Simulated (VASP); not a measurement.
# FeB4 (Pnnm) in VASP: a series of runs

The runs below take FeB4 through single point, relaxation of shape and atoms at fixed volume, with PBEsol.

All numbers are computed with VASP 6.6.1; they aren't measurements. Logs are shortened: lines on timing, memory, paths and dates and some standing lists are left out, and cuts for length are marked.

## Step 1: The cell of the first run

The structure is orthorhombic, space group Pnnm (No. 58). The conventional cell has a = 4.464 Å, b = 5.259 Å, c = 2.990 Å, α = 90.00°, β = 90.00°, γ = 90.00°. Within 2.6 Å of Fe (site symmetry 2/m) lie 12 B at 1.99 to 2.23 Å. Within 2.3 Å of B (site symmetry m) lie 4 B at 1.70 to 1.87 Å and 3 Fe at 1.99 to 2.11 Å. Within 2.3 Å of B (site symmetry m) lie 5 B at 1.70 to 1.97 Å and 3 Fe at 2.09 to 2.23 Å.

## Step 2: Single point, PBEsol

Input file INCAR:

```
SYSTEM = FeB4
ALGO     = Normal         ! electronic algorithm
EDIFF    = 1E-6           ! SCF threshold, eV
ENCUT    = 520            ! plane-wave cutoff, eV
GGA      = PS             ! functional
ISIF     = 2              ! what is computed and relaxed
ISMEAR   = 0              ! smearing method
LASPH    = .True.         ! aspherical terms in the spheres
LCHARG   = .True.         ! write CHGCAR
LELF     = .True.         ! ELF
LREAL    = .False.        ! projectors in reciprocal space
LVHAR    = .True.       
LWAVE    = .False.        ! write WAVECAR
NBANDS   = 31             ! bands
NELM     = 60             ! most SCF steps
PREC     = Accurate       ! precision mode
SIGMA    = 0.1            ! smearing width, eV
```

Input file KPOINTS:

```
k-points
0
Gamma
  8 8 12
  0 0 0
```

Input file POSCAR:

```
FeB4
1.0
    4.4641139708      0.0000000000      0.0000000000
    0.0000000000      5.2593014416      0.0000000000
    0.0000000000      0.0000000000      2.9902142123
Fe B
2 8
Direct
    0.0000000000      0.0000000000      0.0000000000
    0.5000000000      0.5000000000      0.5000000000
    0.2504670806      0.3125676317      0.0000000000
    0.7495329194      0.6874323683      0.0000000000
    0.7504670806      0.1874323683      0.5000000000
    0.2495329194      0.8125676317      0.5000000000
    0.3380472777      0.1266922957      0.5000000000
    0.6619527223      0.8733077043      0.5000000000
    0.8380472777      0.3733077043      0.0000000000
    0.1619527223      0.6266922957      0.0000000000
```

Potentials or basis: VASP PAW PBE potentials, release 64 (Fe, B).

The run is started by

```bash
> cat potpaw_PBE.64/Fe/POTCAR potpaw_PBE.64/B/POTCAR > POTCAR
> mpirun -np 1 vasp_std > vasp.out
```

OUTCAR:

```text
SYSTEM = FeB4
   EDIFF = 1E-6
   ENCUT = 520
   GGA = PS
   ISIF = 2
   ISMEAR = 0
   LASPH = .True.
   LREAL = .False.
   NELM = 60
   PREC = Accurate

 ion  position               nearest neighbor table
   1  0.000  0.000  0.000-   3 1.99   4 1.99   9 2.09  10 2.09   5 2.11   6 2.11   5 2.11   6 2.11
                             7 2.23   8 2.23   7 2.23   8 2.23
   2  0.500  0.500  0.500-   5 1.99   6 1.99   7 2.09   8 2.09   3 2.11   4 2.11   3 2.11   4 2.11
                             9 2.23  10 2.23   9 2.23  10 2.23
   3  0.250  0.313  0.000-  10 1.70   7 1.83   7 1.83   9 1.87   1 1.99   2 2.11   2 2.11
   4  0.750  0.687  0.000-   9 1.70   8 1.83   8 1.83  10 1.87   1 1.99   2 2.11   2 2.11
   5  0.750  0.187  0.500-   8 1.70   9 1.83   9 1.83   7 1.87   2 1.99   1 2.11   1 2.11
   6  0.250  0.813  0.500-   7 1.70  10 1.83  10 1.83   8 1.87   2 1.99   1 2.11   1 2.11
   7  0.338  0.127  0.500-   6 1.70   3 1.83   3 1.83   5 1.87   8 1.97   2 2.09   1 2.23   1 2.23

   8  0.662  0.873  0.500-   5 1.70   4 1.83   4 1.83   6 1.87   7 1.97   2 2.09   1 2.23   1 2.23

   9  0.838  0.373  0.000-   4 1.70   5 1.83   5 1.83   3 1.87  10 1.97   1 2.09   2 2.23   2 2.23

  10  0.162  0.627  0.000-   3 1.70   6 1.83   6 1.83   4 1.87   9 1.97   1 2.09   2 2.23   2 2.23

  LATTYP: Found a simple orthorhombic cell.
 ALAT       =     2.9902142123
 B/A-ratio  =     1.4929077497
 C/A-ratio  =     1.7588376846

  Lattice vectors:

 A1 = (   0.0000000000,   0.0000000000,   2.9902142123)
 A2 = (   4.4641139708,   0.0000000000,   0.0000000000)
 A3 = (   0.0000000000,   5.2593014416,   0.0000000000)

Analysis of symmetry for initial positions (statically):
=====================================================================
 Subroutine PRICEL returns:
 Original cell was already a primitive cell.

 Routine SETGRP: Setting up the symmetry group for a
 simple orthorhombic supercell.

 Subroutine GETGRP returns: Found  8 space group operations
 (whereof  4 operations were pure point group operations)
 out of a pool of  8 trial point group operations.

The static configuration has the point symmetry C_2h.
 The point group associated with its full space group is D_2h.

Analysis of symmetry for dynamics (positions and initial velocities):
=====================================================================
 Subroutine PRICEL returns:
 Original cell was already a primitive cell.

 Routine SETGRP: Setting up the symmetry group for a
 simple orthorhombic supercell.

 Subroutine GETGRP returns: Found  8 space group operations
 (whereof  4 operations were pure point group operations)
 out of a pool of  8 trial point group operations.

The dynamic configuration has the point symmetry C_2h.
 The point group associated with its full space group is D_2h.

 Subroutine INISYM returns: Found  8 space group operations
 (whereof  4 operations are pure point group operations),
 and found     1 'primitive' translations

----------------------------------------------------------------------------------------

                                     Primitive cell

  volume of cell :      70.2046

  direct lattice vectors                    reciprocal lattice vectors
     4.464113971  0.000000000  0.000000000     0.224008618  0.000000000  0.000000000
     0.000000000  5.259301442  0.000000000     0.000000000  0.190139320  0.000000000
     0.000000000  0.000000000  2.990214212     0.000000000  0.000000000  0.334424201

  length of vectors
     4.464113971  5.259301442  2.990214212     0.224008618  0.190139320  0.334424201

  position of ions in fractional coordinates (direct lattice)
     0.000000000  0.000000000  0.000000000
     0.500000000  0.500000000  0.500000000
     0.250467081  0.312567632  0.000000000
     0.749532919  0.687432368  0.000000000
     0.750467081  0.187432368  0.500000000
     0.249532919  0.812567632  0.500000000
     0.338047278  0.126692296  0.500000000
     0.661952722  0.873307704  0.500000000
     0.838047278  0.373307704  0.000000000
     0.161952722  0.626692296  0.000000000

  ion indices of the primitive-cell ions
   primitive index   ion index
                 1           1
                 2           2
                 3           3
                 4           4
                 5           5
                 6           6
                 7           7
                 8           8
                 9           9
                10          10

----------------------------------------------------------------------------------------

 KPOINTS: k-points

Automatic generation of k-mesh.
 Grid dimensions read from file:
 generate k-points for:    8    8   12

 Generating k-lattice:

  Cartesian coordinates                     Fractional coordinates (reciprocal lattice)
     0.028001077  0.000000000  0.000000000     0.125000000  0.000000000  0.000000000
     0.000000000  0.023767415  0.000000000     0.000000000  0.125000000  0.000000000
     0.000000000  0.000000000  0.027868683     0.000000000  0.000000000  0.083333333

  Length of vectors
     0.028001077  0.023767415  0.027868683

  Shift w.r.t. Gamma in fractional coordinates (k-lattice)
     0.000000000  0.000000000  0.000000000

 Subroutine IBZKPT returns following result:
 ===========================================

 Found    175 irreducible k-points:

 Following reciprocal coordinates:
            Coordinates               Weight
  0.000000  0.000000  0.000000      1.000000
  0.125000  0.000000  0.000000      2.000000
  0.250000  0.000000  0.000000      2.000000
  0.375000  0.000000  0.000000      2.000000
  0.500000  0.000000  0.000000      1.000000
  0.000000  0.125000  0.000000      2.000000
[... 16 lines left out ...]
  0.250000  0.500000  0.000000      2.000000
  0.375000  0.500000  0.000000      2.000000
 [... further k-points ...]
   k-points           NKPTS =    175   k-points in BZ     NKDIM =    175   number of bands    NBANDS=     31
   number of dos      NEDOS =    301   number of ions     NIONS =     10
   total plane-waves  NPLWV =  34560
   dimension x,y,z NGX =    36 NGY =   40 NGZ =   24
   dimension x,y,z NGXF=    72 NGYF=   80 NGZF=   48
   ions per type =               2   8
   NGX,Y,Z   is equivalent  to a cutoff of  13.41, 12.64, 13.34 a.u.
   NGXF,Y,Z  is equivalent  to a cutoff of  26.81, 25.29, 26.69 a.u.
 SYSTEM =  FeB4
   PREC   = accura    normal or accurate (medium, high low for compatibility)
   ISTART =      0    job   : 0-new  1-cont  2-samecut
   ICHARG =      2    charge: 1-file 2-atom 10-const
   ISPIN  =      1    spin polarized calculation?
   LNONCOLLINEAR =      F non collinear calculations
   LSORBIT =      F    spin-orbit coupling
   LASPH  =      T    aspherical Exc in radial PAW
   ENCUT  =  520.0 eV  38.22 Ry    6.18 a.u.   8.30  9.78  5.56*2*pi/ulx,y,z
   NELM   =     60;   NELMIN=  2; NELMDL= -5     # of ELM steps
   EDIFF  = 0.1E-05   stopping-criterion for ELM
   LREAL  =      F    real-space projection
   EDIFFG = 0.1E-04   stopping-criterion for IOM
   NSW    =      0    number of steps for IOM
   IBRION =     -1    ionic relax: 0-MD 1-quasi-New 2-CG
   NFREE  =      0    steps in history (QN), initial steepest desc. (CG)
   ISIF   =      2    stress and relaxation
   ISYM   =      2    0-nonsym 1-usesym 2-fastsym
   POTIM  = 0.5000    time-step for ionic-motion
   TEBEG  =    0.0;   TEEND  =   0.0 temperature during run
   PSTRESS=    0.0 pullay stress
   NELECT =      40.0000    total number of electrons
   NUPDOWN=      -1.0000    fix difference up-down
   EMIN   =  10.00;   EMAX   =-10.00  energy-range for DOS
   EFERMI =   0.00;   METHOD = LEGACY
   ISMEAR =     0;   SIGMA  =   0.10  broadening in eV -4-tet -1-fermi 0-gaus
   EFERMI_NEDOS =   21; number of points for ismear=-14 and -15
   IALGO  =     38    algorithm
   IMIX   =      4    mixing-type and parameters
     AMIX     =   0.40;   BMIX     =  1.00
     AMIX_MAG =   1.60;   BMIX_MAG =  1.00
  volume/ion in A,a.u.               =       7.02        47.38
  Fermi-wavevector in a.u.,A,eV,Ry     =   1.357187  2.564711 25.061332  1.841956
  Thomas-Fermi vector in A             =   2.484126
   LORBIT       =      0    0 simple, 1 ext, 2 COOP (PROOUT), +10 PAW based schemes
   GGA     = PS    functional components
   LHFCALC =     F    Hartree Fock is set to
   AEXX    =    0.0000 exact exchange contribution
   IVDW    =     0    specifies the selected vdW correction
   LEPSILON=     F    determine dielectric tensor
   LRPA    =     F    only Hartree local field effects (RPA)
 non-spin polarized calculation
 Gauss-broadening in eV      SIGMA  =   0.10
  energy-cutoff  :      520.00
  volume of cell :       70.20
 maximum number of plane-waves:      1940
 NGX is ok and might be reduce to    36
   NGX = 17   NGY = 19   NGZ = 11

 number of electron      40.0000024 magnetization

 Free energy of the ion-electron system (eV)
  ---------------------------------------------------
  ext. energy  EPLUGINS =         0.00000000
  ---------------------------------------------------
  free energy    TOTEN  =       -76.41463435 eV

  energy without entropy =      -76.39679070  energy(sigma->0) =      -76.40571253

 E-fermi :   8.3160     XC(G=0): -12.9211

 val. band max:        8.3157125168   @ k =   0.1250   0.0000   0.3333
 cond. band min:       8.3171857072   @ k =   0.3750   0.2500   0.0000
 fundamental gap:      0.0014731904
 Fermi energy:         8.3159607610

 k-point     1 :       0.0000    0.0000    0.0000
  band No.  band energies     occupation
      1      -7.5852      2.00000
      2      -3.8167      2.00000
      3      -3.3853      2.00000
      4      -1.5196      2.00000
      5      -1.0109      2.00000
      6       0.1324      2.00000
[... 23 lines left out ...]
     30      14.6394      0.00000
     31      15.3548      0.00000

 k-point     2 :       0.1250    0.0000    0.0000
  band No.  band energies     occupation
      1      -7.4879      2.00000
      2      -3.9010      2.00000
      3      -3.3159      2.00000
      4      -2.3574      2.00000
      5      -0.2620      2.00000
      6       0.1296      2.00000
[... 23 lines left out ...]
     30      14.6775      0.00000
     31      15.1191      0.00000

 k-point     3 :       0.2500    0.0000    0.0000
  band No.  band energies     occupation
      1      -7.1979      2.00000
      2      -4.4290      2.00000
      3      -3.1080      2.00000
      4      -2.6787      2.00000
      5      -0.9690      2.00000
      6       0.0263      2.00000
[... 23 lines left out ...]
     30      14.6897      0.00000
     31      14.8218      0.00000

 k-point     4 :       0.3750    0.0000    0.0000
  band No.  band energies     occupation
      1      -6.7210      2.00000
      2      -5.2727      2.00000
      3      -2.7636      2.00000
      4      -2.3661      2.00000
      5      -1.6624      2.00000
      6      -0.9259      2.00000
[... 635 lines left out ...]
     30      15.1642      0.00000
     31      15.3705      0.00000

 k-point    23 :       0.2500    0.5000    0.0000
  band No.  band energies     occupation
      1      -6.1116      2.00000
      2      -6.1116      2.00000
      3      -3.1622      2.00000
      4      -3.1622      2.00000
      5       0.6981      2.00000
      6       0.6981      2.00000
[... 23 lines left out ...]
     30      14.6790      0.00000
     31      15.8795      0.00000

 k-point    24 :       0.3750    0.5000    0.0000
  band No.  band energies     occupation
      1      -5.6670      2.00000
      2      -5.6670      2.00000
      3      -4.1010      2.00000
      4      -4.1010      2.00000
      5       0.9954      2.00000
      6       0.9954      2.00000
[... 23 lines left out ...]
     30      14.7181      0.00000
     31      16.1368      0.00000

 [... further k-points ...]

------------------------ aborting loop because EDIFF is reached ----------------------------------------

  FORCE on cell =-STRESS in cart. coord.  units (eV):
  Direction    XX          YY          ZZ          XY          YZ          ZX
  --------------------------------------------------------------------------------------
  -------------------------------------------------------------------------------------
  Total        0.3028748      0.5040826      0.3081166      0.0000000      0.0000000      0.0000000
  in kB        6.9120695     11.5039415      7.0316953      0.0000000      0.0000000      0.0000000
  external PRESSURE =       8.4825688 kB  Pullay stress =       0.0000000 kB

 VOLUME and BASIS-vectors are now :
 -----------------------------------------------------------------------------
  energy-cutoff  :      520.00
  volume of cell :       70.20
      direct lattice vectors                 reciprocal lattice vectors
     4.464113971  0.000000000  0.000000000     0.224008618  0.000000000  0.000000000
     0.000000000  5.259301442  0.000000000     0.000000000  0.190139320  0.000000000
     0.000000000  0.000000000  2.990214212     0.000000000  0.000000000  0.334424201

 POSITION                                       TOTAL-FORCE (eV/Angst)
 -----------------------------------------------------------------------------------
      0.00000      0.00000      0.00000        -0.000000      0.000000      0.000000
      2.23206      2.62965      1.49511        -0.000000      0.000000      0.000000
      1.11811      1.64389      0.00000         0.010268      0.002786      0.000000
      3.34600      3.61541      0.00000        -0.010268     -0.002786     -0.000000
      3.35017      0.98576      1.49511         0.010268     -0.002786      0.000000
      1.11394      4.27354      1.49511        -0.010268      0.002786     -0.000000
      1.50908      0.66631      1.49511         0.011410     -0.007522      0.000000
      2.95503      4.59299      1.49511        -0.011410      0.007522      0.000000
      3.74114      1.96334      0.00000         0.011410      0.007522      0.000000
      0.72298      3.29596      0.00000        -0.011410     -0.007522      0.000000
 -----------------------------------------------------------------------------------
    total drift:                               -0.000000      0.000000      0.000000

  FREE ENERGIE OF THE ION-ELECTRON SYSTEM (eV)
  ---------------------------------------------------
  free  energy   TOTEN  =       -76.4146343537 eV

  energy  without entropy=      -76.3967907035  energy(sigma->0) =      -76.40571253
```

Run time: 9.9 min. Hardware: 1 thread of Intel Xeon 8259CL, shared host; peak memory 0.4 GiB.

Results:

```
Free energy            : -76.4146 eV
Pressure               : 0.8 GPa
Largest force          : 0.014 eV/Å
Band gap on the k mesh : zero (bands 20 and 21 overlap by 0.83 eV)
```

Forces on the atoms (eV/Å):
```
Fe   0.000  0.000  0.000
Fe   0.000  0.000  0.000
B    0.010  0.003  0.000
B   -0.010 -0.003  0.000
B    0.010 -0.003  0.000
B   -0.010  0.003  0.000
B    0.011 -0.008  0.000
B   -0.011  0.008  0.000
B    0.011  0.008  0.000
B   -0.011 -0.008  0.000
```

Stress tensor (GPa, compression positive):
```
0.69 0.00 0.00
0.00 1.15 0.00
0.00 0.00 0.70
```

Levels at points of the mesh, in eV from the Fermi level:
```
           k point  band 16  band 17  band 18  band 19  band 20  band 21  band 22  band 23  band 24  band 25
(0.00, 0.00, 0.00)    -2.46    -2.08    -2.00    -1.20     0.16     0.98     1.29     2.28     2.79     3.20
(0.50, 0.00, 0.00)    -3.38    -1.85    -1.85    -0.22    -0.22     0.38     0.38     1.90     1.90     3.62
(0.00, 0.50, 0.00)    -3.26    -1.79    -1.79    -0.62    -0.62     0.27     0.27     2.21     2.21     3.40
(0.50, 0.50, 0.00)    -2.67    -2.14    -2.14    -1.65    -1.65     0.43     0.43     1.66     1.66     3.82
(0.00, 0.00, 0.50)    -3.70    -2.24    -2.24    -0.77    -0.77     0.24     0.24     0.66     0.66     2.38
(0.50, 0.00, 0.50)    -3.26    -2.06    -2.06    -0.74    -0.74     0.82     0.82     0.94     0.94     3.30
(0.00, 0.50, 0.50)    -4.70    -3.09    -3.09    -0.77    -0.77     0.36     0.36     1.34     1.34     3.46
(0.50, 0.50, 0.50)    -3.58    -2.49    -2.49    -0.80    -0.80    -0.42    -0.42     2.78     2.78     3.22
```

Caveat: the PAW data sets were made with another functional, which shifts forces and pressure a little; the run has no spin polarisation.

## Step 3: Single point, PBEsol (7.23 Å³/atom)

This run uses another cell than the first one, of 7.23 Å³/atom.

Input file INCAR:

```
  ALGO = Normal
  EDIFF = 1E-6
  ENCUT = 520
  GGA = PS
  ISIF = 2
  ISMEAR = 0
  LASPH = T
  LCHARG = F
  LREAL = F
  LWAVE = F
  NBANDS = 31
  NELM = 80
  PREC = Accurate
  SIGMA = 0.1
```

Input file KPOINTS:

```
k-points
0
Gamma
  8 8 12
```

Input file POSCAR:

```
FeB4
1.0
    4.5220040355      0.0000000000      0.0000000000
    0.0000000000      5.2890740108      0.0000000000
    0.0000000000      0.0000000000      3.0233767818
Fe B
2 8
Direct
    0.0000000000      0.0000000000      0.0000000000
    0.5000000000      0.5000000000      0.5000000000
    0.2494680017      0.3133442137      0.0000000000
    0.7505319983      0.6866557863      0.0000000000
    0.7494680017      0.1866557863      0.5000000000
    0.2505319983      0.8133442137      0.5000000000
    0.3374253151      0.1278292035      0.5000000000
    0.6625746849      0.8721707965      0.5000000000
    0.8374253151      0.3721707965      0.0000000000
    0.1625746849      0.6278292035      0.0000000000
```

Potentials or basis: VASP PAW PBE potentials, release 64 (Fe, B).

The run is started by

```bash
> cat potpaw_PBE.64/Fe/POTCAR potpaw_PBE.64/B/POTCAR > POTCAR
> mpirun -np 1 vasp_std > vasp.out
```

It took 11 min on 1 thread of Intel Xeon 8259CL, shared host; peak memory 0.41 GiB.

Results (log left out):

```
Free energy            : -76.3715 eV
Pressure               : -7.1 GPa
Largest force          : 0.014 eV/Å
Band gap on the k mesh : zero (bands 20 and 21 overlap by 0.82 eV)
```

Forces on the atoms (eV/Å):
```
Fe   0.000  0.000  0.000
Fe   0.000  0.000  0.000
B    0.008  0.003  0.000
B   -0.008 -0.003  0.000
B    0.008 -0.003  0.000
B   -0.008  0.003  0.000
B    0.012 -0.008  0.000
B   -0.012  0.008  0.000
B    0.012  0.008  0.000
B   -0.012 -0.008  0.000
```

Stress tensor (GPa, compression positive):
```
-7.30  0.00  0.00
 0.00 -6.89  0.00
 0.00  0.00 -7.23
```

Levels at points of the mesh, in eV from the Fermi level:
```tsv
k point	band 16	band 17	band 18	band 19	band 20	band 21	band 22	band 23	band 24	band 25
(0.00, 0.00, 0.00)	-2.38	-2.04	-1.94	-1.19	0.20	0.98	1.20	2.21	2.66	3.15
(0.50, 0.00, 0.00)	-3.27	-1.81	-1.81	-0.24	-0.24	0.36	0.36	1.85	1.85	3.48
(0.00, 0.50, 0.00)	-3.16	-1.76	-1.76	-0.60	-0.60	0.26	0.26	2.12	2.12	3.32
(0.50, 0.50, 0.00)	-2.68	-2.07	-2.07	-1.64	-1.64	0.41	0.41	1.60	1.60	3.66
(0.00, 0.00, 0.50)	-3.60	-2.15	-2.15	-0.76	-0.76	0.23	0.23	0.60	0.60	2.22
(0.50, 0.00, 0.50)	-3.16	-1.99	-1.99	-0.73	-0.73	0.78	0.78	0.89	0.89	3.13
(0.00, 0.50, 0.50)	-4.58	-2.97	-2.97	-0.76	-0.76	0.35	0.35	1.23	1.23	3.32
(0.50, 0.50, 0.50)	-3.50	-2.39	-2.39	-0.79	-0.79	-0.40	-0.40	2.62	2.62	3.13
```

Caveat: the cell stands under tension; the PAW data sets were made with another functional, which shifts forces and pressure a little; the run has no spin polarisation. Spin polarisation is off, so any magnetic state and its effect on volume and gap are missing.

(Part 1 of 2 ends here.)
